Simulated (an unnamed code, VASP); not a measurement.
# Na2MgSi3O8 (glassy Na2MgSi3O8): VASP beside the unnamed code

Wanted: the spread between two codes on one cell, functional and k mesh. Of the first pair: The structure shown is the start of the unnamed-code relaxation below; VASP solves that cell, so the two are compared at the walk's first step.

Method: plane waves, with VASP 6.6.1 beside it; PBE, in the unnamed code.

## 1. The structure

The cell holds 126 atoms: 9 Mg, 18 Na, 72 O and 27 Si. Its edges and angles: a = 11.759 Å, b = 11.759 Å, c = 11.759 Å, α = 90.0°, β = 90.0°, γ = 90.0°. As first built, before any earlier steps moved the atoms or strained the cell (in the runner's words): 126 atoms (9 Mg, 18 Na, 72 O, 27 Si) placed at random at 2.58 g/cm^3, melted at 4500 K for 20 ps at fixed volume with the Morse and Coulomb pair potential with partial charges (Pedone, Malavasi, Menziani, Cormack and Segre, J. Phys. Chem. B 110, 11780 (2006)). Quenched from 4500 K to 300 K at 20 K/ps and fixed volume, held 20 ps at zero pressure.

## 2. The unnamed code: relaxation, PBE

The unnamed code runs on its default PAW (the set named soft_2) files.

The two programs are compared at the cell with which this relaxation starts, whose forces are those of its first step.

input.yaml

```yaml
crystal:
  lattice:
    - [11.75908, 0.0, 0.0]
    - [0.0, 11.75908, 0.0]
    - [0.0, 0.0, 11.75908]
  atoms:
    - { symbol: Mg, position: [0.93189, 0.19011, 0.18421] }
    - { symbol: Mg, position: [0.1021, 0.32115, 0.90661] }
    - { symbol: Mg, position: [0.81872, 0.11039, 0.01061] }
    - { symbol: Mg, position: [0.05904, 0.44561, 0.43144] }
    - { symbol: Mg, position: [0.75646, 0.58168, 0.92991] }
    - { symbol: Mg, position: [0.12293, 0.00276, 0.06611] }
    - { symbol: Mg, position: [0.44226, 0.0498, 0.1142] }
    - { symbol: Mg, position: [0.65469, 0.66573, 0.64072] }
    - { symbol: Mg, position: [0.99323, 0.94803, 0.59962] }
    - { symbol: Na, position: [0.83482, 0.5534, 0.51472] }
    - { symbol: Na, position: [0.91117, 0.98654, 0.29381] }
    - { symbol: Na, position: [0.88417, 0.51726, 0.30729] }
    - { symbol: Na, position: [0.95964, 0.87234, 0.94349] }
    - { symbol: Na, position: [0.2212, 0.53474, 0.93519] }
    - { symbol: Na, position: [0.60906, 0.13806, 0.46467] }
    - { symbol: Na, position: [0.94185, 0.471, 0.68336] }
    - { symbol: Na, position: [0.76789, 0.88183, 0.45219] }
    - { symbol: Na, position: [0.98881, 0.06185, 0.83483] }
    - { symbol: Na, position: [0.30936, 0.11894, 0.90701] }
    - { symbol: Na, position: [0.57382, 0.38022, 0.65452] }
    - { symbol: Na, position: [0.07445, 0.17619, 0.45268] }
    - { symbol: Na, position: [0.35949, 0.40435, 0.46949] }
    - { symbol: Na, position: [0.23541, 0.57587, 0.35806] }
    - { symbol: Na, position: [0.39958, 0.18038, 0.40464] }
    - { symbol: Na, position: [0.23806, 0.96186, 0.34344] }
    - { symbol: Na, position: [0.96727, 0.54563, 0.91135] }
    - { symbol: Na, position: [0.74771, 0.37265, 0.10608] }
    - { symbol: O, position: [0.31502, 0.35374, 0.69587] }
    - { symbol: O, position: [0.09551, 0.43949, 0.03751] }
    - { symbol: O, position: [0.44558, 0.90201, 0.17248] }
[... 90 atom lines left out ...]
    - { symbol: Si, position: [0.66227, 0.67622, 0.35773] }
    - { symbol: Si, position: [0.60382, 0.4095, 0.36852] }
    - { symbol: Si, position: [0.40975, 0.63391, 0.58249] }
    - { symbol: Si, position: [0.69672, 0.89715, 0.02746] }
    - { symbol: Si, position: [0.66667, 0.08339, 0.21654] }
    - { symbol: Si, position: [0.06185, 0.39421, 0.15856] }
kpoints:
  mp_grid: { grid: [1, 1, 1] }
hamiltonian:
  xc: pbe
scf:
  occupations: { method: fixed }
output:
  forces: true
relax:
  f_tol: 0.05
  max_steps: 150
  cell: {}
```

On the command line:

```sh
$ dft run input.yaml --threads 4 --pin off --max-ram 8192MiB --backend cpu --events-out ev --progress --plain --runs-dir out
```

Numbers of over 12 decimals in the logs are rounded to 6 here.

Output:

```text
Engine: dft, aarch64-unknown-linux-gnu
Pseudopotentials: kind: paw
Pseudopotential: Mg, paw, valence charge 10, recommended cutoff 420 eV (normal), Mg.paw
Pseudopotential: Na, paw, valence charge 9, recommended cutoff 420 eV (normal), Na.paw
Pseudopotential: O, paw, valence charge 6, recommended cutoff 420 eV (normal), O.paw
Pseudopotential: Si, paw, valence charge 4, recommended cutoff 420 eV (normal), Si.paw
Functional definition: PBE
  parameter kappa = 0.804
  parameter beta = 0.066725
  exchange = pbe_x(kappa = kappa, mu = beta*pi^2/3)
  correlation = pbe_c(beta = beta)
Crystal: 126 atoms, lattice volume = 1625.998 Å³
Basis set: ecut = 420 eV, 31799 PW (Γ), exchange–correlation on 160×160×160 points (8 copies of the dense FFT grid, shifted against one another)
Bands: 522, of which v1, the nominal top of the filled ones, is band 396 counted from 1 (395 counted from 0)
Symmetry: 1 space group operations
Space group: P1 (ITA 1), of the structure as read, at distance tolerance 1.2e-4 Å
k-points: 1
Non-local potential: Mg, projectors of the file, l = 0: 3, l = 1: 2, l = 2: 1
Non-local potential: Na, projectors of the file, l = 0: 3, l = 1: 2, l = 2: 1
Non-local potential: O, projectors of the file, l = 0: 2, l = 1: 2, l = 2: 1
Non-local potential: Si, projectors of the file, l = 0: 2, l = 1: 2, l = 2: 2
PAW form: soft (Blöchl's): semilocal exchange-correlation on the pseudo side does not see the compensation charge
PAW one-centre angular grid: Mg, 110 points (default); XC on 64 Gauss nodes
PAW one-centre angular grid: Na, 110 points (default); XC on 64 Gauss nodes
PAW one-centre angular grid: O, 110 points (default); XC on 64 Gauss nodes
PAW one-centre angular grid: Si, 110 points (default); XC on 64 Gauss nodes
Initial density: superposition of atomic densities (neutral atoms: chi_scale 0, normalization atom), corrected by the library's trained network
Initial wavefunctions: pseudopotential atomic-orbital guess
Functional: x = pbe(κ = 0.804, μ = 0.219515), c = pbe(β = 0.066725)
SCF iter   1: F=—  HF=-102217.019011 eV  |F-HF|=—  |Δ(HF+E_count)|=         —  Δρ=2.17e-3  dr2=1.42e-1  ethr=1.77e-3  ⟨swp⟩=4.0  Hψ=1655  notcnv=0  defer=123
preconditioner: auto → Resta (q_TF=auto, 2.420 Å⁻¹)  ε∞=2.8  [insulator: Δε(μ)=2.447 eV  Ē_g=18.045 eV  n_scr=388 (ndim 8)  ℏωp=24.1 eV  f_vac=0.121  ε∞_Penn≈2.8]
SCF iter   2: F=—  HF=-102216.987116 eV  |F-HF|=—  |Δ(HF+E_count)|=   3.19e-2  Δρ=1.20e-3  dr2=3.70e-2  ethr=1.79e-5  ⟨swp⟩=2.0  Hψ=901  notcnv=0  defer=124
SCF iter   3: F=—  HF=-102216.987201 eV  |F-HF|=—  |Δ(HF+E_count)|=   8.41e-5  Δρ=6.22e-4  dr2=1.00e-2  ethr=4.67e-6  ⟨swp⟩=3.0  Hψ=644  notcnv=0  defer=122
automatic band count: iteration 3 solves 520 bands in place of 522: the levels show a gap, and the empty bands left out lie too high to hold charge; the band table lists the bands solved (type scf.n_extra_bands for more)
SCF iter   4: F=—  HF=-102216.986844 eV  |F-HF|=—  |Δ(HF+E_count)|=   3.56e-4  Δρ=2.05e-4  dr2=8.53e-4  ethr=1.27e-6  ⟨swp⟩=2.0  Hψ=650  notcnv=0  defer=122
SCF iter   5: F=—  HF=-102216.987167 eV  |F-HF|=—  |Δ(HF+E_count)|=   3.23e-4  Δρ=1.38e-4  dr2=2.54e-4  ethr=1.08e-7  ⟨swp⟩=2.0  Hψ=798  notcnv=0  defer=122
SCF iter   6: F=—  HF=-102216.987190 eV  |F-HF|=—  |Δ(HF+E_count)|=   2.27e-5  Δρ=3.43e-5  dr2=1.89e-5  ethr=3.21e-8  ⟨swp⟩=2.0  Hψ=690  notcnv=0  defer=122
SCF iter   7: F=—  HF=-102216.986450 eV  |F-HF|=—  |Δ(HF+E_count)|=   7.40e-4  Δρ=1.66e-5  dr2=4.36e-6  ethr=2.39e-9  ⟨swp⟩=2.0  Hψ=916  notcnv=0  defer=120
SCF iter   8: F=—  HF=-102216.986454 eV  |F-HF|=—  |Δ(HF+E_count)|=   4.13e-6  Δρ=9.68e-6  dr2=1.37e-6  ethr=5.51e-10  ⟨swp⟩=2.0  Hψ=794  notcnv=0  defer=121
SCF iter   9: F=—  HF=-102216.986454 eV  |F-HF|=—  |Δ(HF+E_count)|=   3.73e-7  Δρ=3.41e-6  dr2=1.84e-7  ethr=1.73e-10  ⟨swp⟩=2.0  Hψ=652  notcnv=0  defer=121
SCF iter  10: F=-102216.986454 eV  HF=-102216.986454 eV  |F-HF|=5.22e-9  |Δ(HF+E_count)|=   9.76e-8  Δρ=1.51e-6  dr2=3.76e-8  ethr=1.26e-11  ⟨swp⟩=4.0  Hψ=1653  notcnv=0
SCF 1 converged in 10 iterations: F = -102216.986454 eV  dr2 = 3.76e-8
  greatest PAW one-centre occupation: 1.000 electrons in one spin orbital (limit 2), on the Mg atom at site 5 (counted from 0), in its partial waves of l = 0
relax step   1: F+E_penalty+E_count = -102216.98645423 eV  Δ(F+E_penalty+E_count) = +0.000e0 eV  max|allowed force component| = 8.595e0 eV/Å  Δτ_max = 0.0000 Å  P = +5.709 GPa  Ω = 1625.998 Å³  (10 SCF iters, dr2 threshold 1.00e-7 eV, accepted)
Crystal: 126 atoms, lattice volume = 1633.354 Å³
Basis set: ecut = 420 eV, 31901 PW (Γ), exchange–correlation on 160×160×160 points (8 copies of the dense FFT grid, shifted against one another)
Initial density: handed on by an earlier stage of this run
Initial wavefunctions: those handed on with the density
[...]
- { symbol: Na, position: [0.585221, 0.382009, 0.651236] }
    - { symbol: Na, position: [0.100943, 0.169345, 0.455096] }
    - { symbol: Na, position: [0.363149, 0.415677, 0.514124] }
    - { symbol: Na, position: [0.243437, 0.564759, 0.340054] }
    - { symbol: Na, position: [0.415083, 0.199036, 0.373169] }
    - { symbol: Na, position: [0.256865, 0.954511, 0.313713] }
    - { symbol: Na, position: [0.973216, 0.581038, 0.943462] }
    - { symbol: Na, position: [0.730626, 0.352199, 0.120789] }
    - { symbol: O, position: [0.317016, 0.370514, 0.697255] }
    - { symbol: O, position: [0.083195, 0.446423, 0.030653] }
    - { symbol: O, position: [0.425532, 0.907083, 0.181007] }
    - { symbol: O, position: [0.673442, 0.715350, 0.467686] }
    - { symbol: O, position: [0.925337, 0.350361, 0.162877] }
    - { symbol: O, position: [0.515268, 0.941789, 0.766052] }
    - { symbol: O, position: [0.548217, 0.395123, 0.238204] }
    - { symbol: O, position: [0.588534, 0.860884, 0.960639] }
    - { symbol: O, position: [0.930589, 0.204038, 0.375625] }
    - { symbol: O, position: [0.279237, 0.098719, 0.106459] }
    - { symbol: O, position: [0.557360, 0.121981, 0.260746] }
    - { symbol: O, position: [0.890352, 0.396831, 0.483034] }
    - { symbol: O, position: [0.120880, 0.719120, 0.342157] }
    - { symbol: O, position: [0.087839, 0.613897, 0.776346] }
    - { symbol: O, position: [0.821074, 0.583715, 0.078954] }
    - { symbol: O, position: [0.369314, 0.702486, 0.239814] }
    - { symbol: O, position: [0.500448, 0.360732, 0.037727] }
    - { symbol: O, position: [0.259992, 0.182814, 0.607996] }
    - { symbol: O, position: [0.189494, 0.659275, 0.133195] }
    - { symbol: O, position: [0.429011, 0.858899, 0.390195] }
    - { symbol: O, position: [0.293011, 0.634969, 0.679873] }
    - { symbol: O, position: [0.450473, 0.768722, 0.592403] }
    - { symbol: O, position: [0.769607, 0.805866, 0.096135] }
    - { symbol: O, position: [0.920624, 0.231493, 0.917289] }
[...]
- { symbol: O, position: [0.381757, 0.658231, 0.00996531] }
    - { symbol: O, position: [0.131710, 0.962066, 0.926336] }
    - { symbol: O, position: [0.646467, 0.529091, 0.366569] }
    - { symbol: O, position: [0.00267299, 0.597401, 0.481385] }
    - { symbol: O, position: [0.083040, 0.456440, 0.272937] }
    - { symbol: O, position: [0.508474, 0.144469, 0.985606] }
    - { symbol: O, position: [0.589251, 0.558740, 0.940970] }
    - { symbol: O, position: [0.514677, 0.565643, 0.636201] }
    - { symbol: Si, position: [0.468392, 0.607508, 0.906856] }
    - { symbol: Si, position: [0.329902, 0.633387, 0.133294] }
    - { symbol: Si, position: [0.486891, 0.854366, 0.870782] }
    - { symbol: Si, position: [0.247360, 0.197292, 0.196868] }
    - { symbol: Si, position: [0.836123, 0.284082, 0.436027] }
    - { symbol: Si, position: [0.247776, 0.045603, 0.621217] }
    - { symbol: Si, position: [0.438761, 0.384072, 0.157130] }
    - { symbol: Si, position: [0.046896, 0.723856, 0.465861] }
    - { symbol: Si, position: [0.449012, 0.884595, 0.520096] }
    - { symbol: Si, position: [0.232904, 0.915348, 0.844395] }
    - { symbol: Si, position: [0.199736, 0.305950, 0.652154] }
    - { symbol: Si, position: [0.834777, 0.696032, 0.148259] }
    - { symbol: Si, position: [0.103855, 0.748074, 0.207760] }
    - { symbol: Si, position: [0.623176, 0.948084, 0.678581] }
    - { symbol: Si, position: [0.549733, 0.265664, 0.947838] }
    - { symbol: Si, position: [0.813348, 0.306461, 0.863843] }
    - { symbol: Si, position: [0.166985, 0.695424, 0.701084] }
    - { symbol: Si, position: [0.794568, 0.148958, 0.652960] }
    - { symbol: Si, position: [0.362239, 0.378740, 0.827185] }
    - { symbol: Si, position: [0.820556, 0.749275, 0.740402] }
    - { symbol: Si, position: [0.455694, 0.807110, 0.263526] }
    - { symbol: Si, position: [0.662876, 0.665324, 0.346202] }
    - { symbol: Si, position: [0.607502, 0.396288, 0.361172] }
    - { symbol: Si, position: [0.400730, 0.633271, 0.589449] }
    - { symbol: Si, position: [0.702404, 0.906743, 0.024931] }
    - { symbol: Si, position: [0.685006, 0.073851, 0.220190] }
    - { symbol: Si, position: [0.057789, 0.391222, 0.155961] }
```

The job ended after 7.7 min (4 threads of Arm Neoverse V1, shared host; peak memory 2.2 GiB).

In the SCF lines HF is the Harris–Foulkes energy and dr2 the Hartree energy of the density residual, in eV; the loop may stop once dr2 is under the threshold and the program's other checks hold. Hψ counts applications of the Hamiltonian.

## 3. VASP: single point, PBE, start cell, pair 1

The same cell, functional and mesh now go to VASP, with its own data sets.

Lines of VASP's logs that name or quote its potential files are left out.

INCAR

```
SYSTEM = Na2MgSi3O8
PREC = Accurate
ENCUT = 520
EDIFF = 1E-06
NELM = 120
ISMEAR = 0
SIGMA = 0.01
LREAL = Auto
ALGO = Normal
GGA = PE
NBANDS = 432
LORBIT = 11
LWAVE = .FALSE.
LCHARG = .FALSE.
ISIF = 2
LASPH = .TRUE.
GGA_COMPAT = .FALSE.
EFERMI = MIDGAP
NCORE = 4
```

POSCAR

```
Na2MgSi3O8
1.0
   11.7590800000      0.0000000000      0.0000000000
    0.0000000000     11.7590800000      0.0000000000
    0.0000000000      0.0000000000     11.7590800000
Mg Na O Si
9 18 72 27
Direct
    0.9318926311      0.1901084098      0.1842065876
    0.1020998241      0.3211475728      0.9066100409
    0.8187205121      0.1103912891      0.0106130752
    0.0590437347      0.4456130922      0.4314368131
    0.7564622402      0.5816781585      0.9299111835
    0.1229262833      0.0027638217      0.0661106141
    0.4422624899      0.0497998143      0.1142011110
    0.6546940747      0.6657323532      0.6407218932
    0.9932324638      0.9480333495      0.5996217391
    0.8348187103      0.5534021369      0.5147171377
    0.9111682206      0.9865397633      0.2938069985
    0.8841678090      0.5172598537      0.3072859441
    0.9596414005      0.8723386523      0.9434921780
    0.2211992775      0.5347357106      0.9351922089
    0.6090612531      0.1380635220      0.4646707055
    0.9418508931      0.4709977311      0.6833612834
    0.7678917058      0.8818291907      0.4521867357
    0.9888103491      0.0618500767      0.8348272144
    0.3093609364      0.1189378761      0.9070097321
    0.5738204009      0.3802168197      0.6545239934
    0.0744531035      0.1761872527      0.4526799716
    0.3594924093      0.4043513608      0.4694925113
    0.2354095729      0.5758698810      0.3580637261
    0.3995805794      0.1803797576      0.4046404991
    0.2380628417      0.9618609619      0.3434367314
    0.9672695483      0.5456294200      0.9113468060
    0.7477115557      0.3726482004      0.1060797273
    0.3150161407      0.3537436602      0.6958707654
    0.0955091725      0.4394901642      0.0375114380
    0.4455790759      0.9020093409      0.1724794797
[... 90 atom lines left out ...]
    0.6622711981      0.6762178674      0.3577320675
    0.6038227480      0.4094963211      0.3685237280
    0.4097514431      0.6339101358      0.5824860448
    0.6967211721      0.8971535188      0.0274596312
    0.6666678005      0.0833908775      0.2165390490
    0.0618500767      0.3942060093      0.1585583226
```

KPOINTS

```
Automatic mesh
0
Gamma
1 1 1
0 0 0
```

PAW data sets: Mg, Na_pv, O and Si (PBE family, release 64).

On the command line:

```sh
$ mpirun -np 16 vasp_gam
```

Output:

```text
[banner, memory and clock lines left out]
running   16 mpi-ranks, on    1 nodes
[...]
LDA part: xc-table for (Slater+PW92), standard interpolation
 POSCAR, INCAR and KPOINTS ok, starting setup
[...]
entering main loop
       N       E                     dE             d eps       ncg     rms          rms(c)
DAV:   1     0.941889164669E+04    0.94189E+04   -0.36265E+05   864   0.177E+03
DAV:   2     0.544397321052E+03   -0.88745E+04   -0.83748E+04   960   0.487E+02
DAV:   3    -0.883075798764E+03   -0.14275E+04   -0.13901E+04   960   0.211E+02
DAV:   4    -0.980142190720E+03   -0.97066E+02   -0.95947E+02  1080   0.588E+01
[...]
DAV:  18    -0.845261802876E+03    0.59510E-05   -0.40121E-05   968   0.133E-02    0.165E-02
DAV:  19    -0.845261800408E+03    0.24680E-05   -0.25135E-05  1008   0.144E-02    0.635E-03
DAV:  20    -0.845261800475E+03   -0.67237E-07   -0.81838E-06  1072   0.696E-03
   1 F= -.84526180E+03 E0= -.84526180E+03  d E =0.000000E+00
```

Hardware: 16 MPI ranks of Intel Xeon 6975P-C (Granite Rapids), shared host.

From OUTCAR (step 3):

```text
  FREE ENERGIE OF THE ION-ELECTRON SYSTEM (eV)
  ---------------------------------------------------
  free  energy   TOTEN  =      -845.2618004753 eV

  energy  without entropy=     -845.2618004753  energy(sigma->0) =     -845.26180048
```

The run ends at a pressure of 5.79 GPa, with forces up to 8.9 eV/Å.

## 4. Side by side

Known differences besides the potentials themselves: fixed occupations in the unnamed code, narrow Gaussian smearing in VASP; the data sets hold 792 valence electrons in the unnamed code (on its default PAW (the set named soft_2) files) and 684 in VASP; the cutoff is 420 eV in the unnamed code and 520 eV in VASP (PREC = Accurate, projectors in real space). Total energies have different zeros and are not compared.

Forces on 10 of the 126 atoms, those with the largest forces and the largest differences (eV/Å; atoms numbered as in POSCAR):

| atom | unnamed code x, y, z | VASP x, y, z |
| --- | --- | --- |
| O52 | -0.020, -1.879, 5.230 | -0.035, -1.923, 5.309 |
| O55 | -2.974, 0.016, 2.771 | -3.045, 0.018, 2.872 |
| O64 | -1.261, -1.669, -4.259 | -1.265, -1.688, -4.359 |
| O72 | -1.745, 0.043, -1.158 | -1.850, -0.008, -1.206 |
| O73 | -3.708, 5.294, 1.210 | -3.744, 5.306, 1.227 |
| O97 | -0.404, -1.595, 0.289 | -0.459, -1.703, 0.327 |
| O98 | 4.279, -1.468, 1.097 | 4.385, -1.499, 1.116 |
| Si108 | 0.487, -8.595, -2.197 | 0.482, -8.572, -2.223 |
| Si115 | -0.804, -5.893, -1.347 | -0.870, -5.899, -1.388 |
| Si119 | -0.202, 2.173, -4.065 | -0.250, 2.210, -4.079 |

The forces differ by 35 meV/Å r.m.s., which is 2.4 % of the r.m.s. force of 1.433 eV/Å (both taken over all components).

## 5. The unnamed code: relaxation, PBE

This run makes the geometry at which the two programs are then compared. The cell compared in this pair holds 1665.65 Å³, against 1626.00 Å³ for the pair before.

The structure compared here is the end of the unnamed-code relaxation.

This is the run of step 2 again, met here at its other cell.

(Part 1 of 2 ends here.)

[Lines on the potential files, build, host, timing and source positions are cut from VASP's logs without a mark.]

[Logs are printed without paths, hosts, clocks, repeated set-up lines and the standing remarks that a program may print on its own settings, such as how far it seeks lower states.]

[Hosts, paths, dates, database ids (printed as entryN), source tags and the programs' standing remarks are cut or masked in the printed files.]

[VASP runs that did not converge can be left out without a line of their own.]
